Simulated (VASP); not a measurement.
# TaGa3 (I4/mmm) in VASP: single point with r2SCAN

Aim: the single point of TaGa3 with r2SCAN.

All numbers are computed with VASP 6.6.1; they aren't measurements. Logs are shortened: lines on timing, memory, paths and dates and some standing lists are left out, and cuts for length are marked.

### Step 1. The cell of the first run

The structure is tetragonal, space group I4/mmm (No. 139). Conventional cell: a = 3.827 Å, b = 3.827 Å, c = 8.860 Å, α = 90.00°, β = 90.00°, γ = 90.00°. Within 3.6 Å of Ta (site symmetry 4/mmm) lie 12 Ga at 2.71 to 2.93 Å. Ga (site symmetry 4/mmm) has 4 Ta at 2.71 Å and 8 Ga at 2.93 Å within 3.6 Å. Ga (site symmetry -4m2) has 8 Ga at 2.71 to 2.93 Å and 4 Ta at 2.93 Å within 3.6 Å.

### Step 2. Single point, r2SCAN

POSCAR

```
TaGa3
1.0
   -1.9134888000      1.9134888000      4.4300857200
    1.9134888000     -1.9134888000      4.4300857200
    1.9134888000      1.9134888000     -4.4300857200
Ta Ga
1 3
Direct
    0.0000000000      0.0000000000      0.0000000000
    0.5000000000      0.5000000000      0.0000000000
    0.2500000000      0.7500000000      0.5000000000
    0.7500000000      0.2500000000      0.5000000000
```

INCAR.step1

```
SYSTEM = TaGa3
ALGO = Normal
EDIFF = 1E-4
ENCUT = 520
GGA = PE
ISMEAR = -1
LASPH = .True.
LCHARG = .False.
LREAL = .False.
LWAVE = .True.
NBANDS = 33
NELM = 100
PREC = Accurate
SIGMA = 0.1
```

INCAR.step2

```
SYSTEM = TaGa3
ALGO = Normal
EDIFF = 1E-6
ENCUT = 520
ISIF = 2
ISMEAR = -1
ISTART = 1
LASPH = .True.
LCHARG = .False.
LMIXTAU = .True.
LREAL = .False.
LWAVE = .False.
METAGGA = R2SCAN
NBANDS = 33
NELM = 100
PREC = Accurate
SIGMA = 0.1
```

KPOINTS

```
k-points
0
Gamma
  8 8 8
  0 0 0
```

Potentials or basis: VASP PAW PBE potentials, release 64 (Ta_pv, Ga_d).

Command:

```bash
$ cat potpaw_PBE.64/Ta_pv/POTCAR potpaw_PBE.64/Ga_d/POTCAR > POTCAR
$ cp INCAR.step1 INCAR
$ mpirun -np 1 vasp_std > vasp.out
$ cp INCAR.step2 INCAR
$ mpirun -np 1 vasp_std > vasp.out
```

OUTCAR:

```text
SYSTEM = TaGa3
   EDIFF = 1E-6
   ENCUT = 520
   ISIF = 2
   ISMEAR = -1
   ISTART = 1
   LASPH = .True.
   LREAL = .False.
   METAGGA = R2SCAN
   NELM = 100
   PREC = Accurate

 ion  position               nearest neighbor table
   1  0.000  0.000  0.000-   2 2.71   2 2.71   2 2.71   2 2.71   4 2.93   3 2.93   4 2.93   3 2.93
                             4 2.93   4 2.93   3 2.93   3 2.93
   2  0.500  0.500  0.000-   1 2.71   1 2.71   1 2.71   1 2.71
   3  0.250  0.750  0.500-   4 2.71   4 2.71   4 2.71   4 2.71   1 2.93   1 2.93   1 2.93   1 2.93

   4  0.750  0.250  0.500-   3 2.71   3 2.71   3 2.71   3 2.71   1 2.93   1 2.93   1 2.93   1 2.93

  LATTYP: Found a body centered tetragonal cell.
 ALAT       =     3.8269776000
 C/A-ratio  =     2.3151876928

  Lattice vectors:

 A1 = (  -1.9134888000,   1.9134888000,   4.4300857200)
 A2 = (   1.9134888000,  -1.9134888000,   4.4300857200)
 A3 = (   1.9134888000,   1.9134888000,  -4.4300857200)

Analysis of symmetry for initial positions (statically):
=====================================================================
 Subroutine PRICEL returns:
 Original cell was already a primitive cell.

 Routine SETGRP: Setting up the symmetry group for a
 body centered tetragonal supercell.

 Subroutine GETGRP returns: Found 16 space group operations
 (whereof 16 operations were pure point group operations)
 out of a pool of 16 trial point group operations.

The static configuration has the point symmetry D_4h.

Analysis of symmetry for dynamics (positions and initial velocities):
=====================================================================
 Subroutine PRICEL returns:
 Original cell was already a primitive cell.

 Routine SETGRP: Setting up the symmetry group for a
 body centered tetragonal supercell.

 Subroutine GETGRP returns: Found 16 space group operations
 (whereof 16 operations were pure point group operations)
 out of a pool of 16 trial point group operations.

The dynamic configuration has the point symmetry D_4h.

 Subroutine INISYM returns: Found 16 space group operations
 (whereof 16 operations are pure point group operations),
 and found     1 'primitive' translations

----------------------------------------------------------------------------------------

                                     Primitive cell

  volume of cell :      64.8820

[... 90 lines left out ...]
   ENCUT  =  520.0 eV  38.22 Ry    6.18 a.u.   9.65  9.65  9.65*2*pi/ulx,y,z
   NELM   =    100;   NELMIN=  2; NELMDL=  0     # of ELM steps
   EDIFF  = 0.1E-05   stopping-criterion for ELM
   LREAL  =      F    real-space projection
   EDIFFG = 0.1E-04   stopping-criterion for IOM
   NSW    =      0    number of steps for IOM
   IBRION =     -1    ionic relax: 0-MD 1-quasi-New 2-CG
   NFREE  =      0    steps in history (QN), initial steepest desc. (CG)
   ISIF   =      2    stress and relaxation
   ISYM   =      2    0-nonsym 1-usesym 2-fastsym
   POTIM  = 0.5000    time-step for ionic-motion
   TEBEG  =    0.0;   TEEND  =   0.0 temperature during run
   PSTRESS=    0.0 pullay stress
   NELECT =      50.0000    total number of electrons
   NUPDOWN=      -1.0000    fix difference up-down
   EMIN   =  10.00;   EMAX   =-10.00  energy-range for DOS
   EFERMI =   0.00;   METHOD = LEGACY
   ISMEAR =    -1;   SIGMA  =   0.10  broadening in eV -4-tet -1-fermi 0-gaus
   EFERMI_NEDOS =   21; number of points for ismear=-14 and -15
   IALGO  =     38    algorithm
   IMIX   =      4    mixing-type and parameters
     AMIX     =   0.40;   BMIX     =  1.00
     AMIX_MAG =   1.60;   BMIX_MAG =  1.00
  volume/ion in A,a.u.               =      16.22       109.46
  Fermi-wavevector in a.u.,A,eV,Ry     =   1.500918  2.836323 30.650573  2.252754
  Thomas-Fermi vector in A             =   2.612356
   LORBIT       =      0    0 simple, 1 ext, 2 COOP (PROOUT), +10 PAW based schemes
   METAGGA = R2SCAN    functional components
   LHFCALC =     F    Hartree Fock is set to
   AEXX    =    0.0000 exact exchange contribution
   IVDW    =     0    specifies the selected vdW correction
   LEPSILON=     F    determine dielectric tensor
   LRPA    =     F    only Hartree local field effects (RPA)
 non-spin polarized calculation
  energy-cutoff  :      520.00
  volume of cell :       64.88
 maximum number of plane-waves:      1761
   NGX = 19   NGY = 19   NGZ = 19

 number of electron      49.9999997 magnetization

 Free energy of the ion-electron system (eV)
  ---------------------------------------------------
  ext. energy  EPLUGINS =         0.00000000
  ---------------------------------------------------
  free energy    TOTEN  =       -83.68322594 eV

  energy without entropy =      -83.65793656  energy(sigma->0) =      -83.67058125

 E-fermi :   7.3435     XC(G=0): -13.4346

 val. band max:        7.2927139916   @ k =  -0.3750   0.5000   0.3750
 cond. band min:       7.3766671743   @ k =   0.5000   0.5000   0.3750
 fundamental gap:      0.0839531827
 Fermi energy:         7.3434879324

 k-point     1 :       0.0000    0.0000    0.0000
  band No.  band energies     occupation
      1     -28.9381      2.00000
      2     -28.9381      2.00000
      3     -28.7715      2.00000
      4      -8.8556      2.00000
      5      -8.7469      2.00000
      6      -8.7183      2.00000
[... 853 lines left out ...]
     32      13.1713      0.00000
     33      15.0662      0.00000

 [... further k-points ...]

------------------------ aborting loop because EDIFF is reached ----------------------------------------

  FORCE on cell =-STRESS in cart. coord.  units (eV):
  Direction    XX          YY          ZZ          XY          YZ          ZX
  --------------------------------------------------------------------------------------
  -------------------------------------------------------------------------------------
  Total       -1.7510041     -1.7510041     -2.5562804      0.0000000      0.0000000      0.0000000
  in kB      -43.2388134    -43.2388134    -63.1240869      0.0000000      0.0000000      0.0000000
  external PRESSURE =     -49.8672379 kB  Pullay stress =       0.0000000 kB

 VOLUME and BASIS-vectors are now :
 -----------------------------------------------------------------------------
  energy-cutoff  :      520.00
  volume of cell :       64.88
      direct lattice vectors                 reciprocal lattice vectors
    -1.913488800  1.913488800  4.430085720     0.000000000  0.261302810  0.112864633
     1.913488800 -1.913488800  4.430085720     0.261302810  0.000000000  0.112864633
     1.913488800  1.913488800 -4.430085720     0.261302810  0.261302810  0.000000000

 POSITION                                       TOTAL-FORCE (eV/Angst)
 -----------------------------------------------------------------------------------
      0.00000      0.00000      0.00000        -0.000000      0.000000      0.000000
      0.00000      0.00000      4.43009        -0.000000      0.000000      0.000000
      1.91349     -0.00000      2.21504        -0.000000     -0.000000     -0.000000
     -0.00000      1.91349      2.21504         0.000000     -0.000000      0.000000
 -----------------------------------------------------------------------------------
    total drift:                               -0.000000     -0.000000      0.000000

  FREE ENERGIE OF THE ION-ELECTRON SYSTEM (eV)
  ---------------------------------------------------
  free  energy   TOTEN  =       -83.6832259385 eV

  energy  without entropy=      -83.6579365621  energy(sigma->0) =      -83.67058125
```

Wall time 8 min (1 thread of Intel Xeon Platinum 8559C (Emerald Rapids), shared host); peak memory 0.33 GiB.

Results:

```yaml
Free_energy: -83.6832 eV
Pressure: -5.0 GPa
Band_gap_on_the_k_mesh: zero (bands 25 and 26 overlap by 0.65 eV)
```

Stress tensor (GPa, compression positive):
```
-4.32  0.00  0.00
 0.00 -4.32  0.00
 0.00  0.00 -6.31
```

Caveat: the cell stands under tension; the PAW data sets were made with another functional, which shifts forces and pressure a little; spin-orbit coupling is left out, which moves the levels of the heavy elements.

The gap in the log of VASP goes by the Fermi energy; the results here count the filled bands.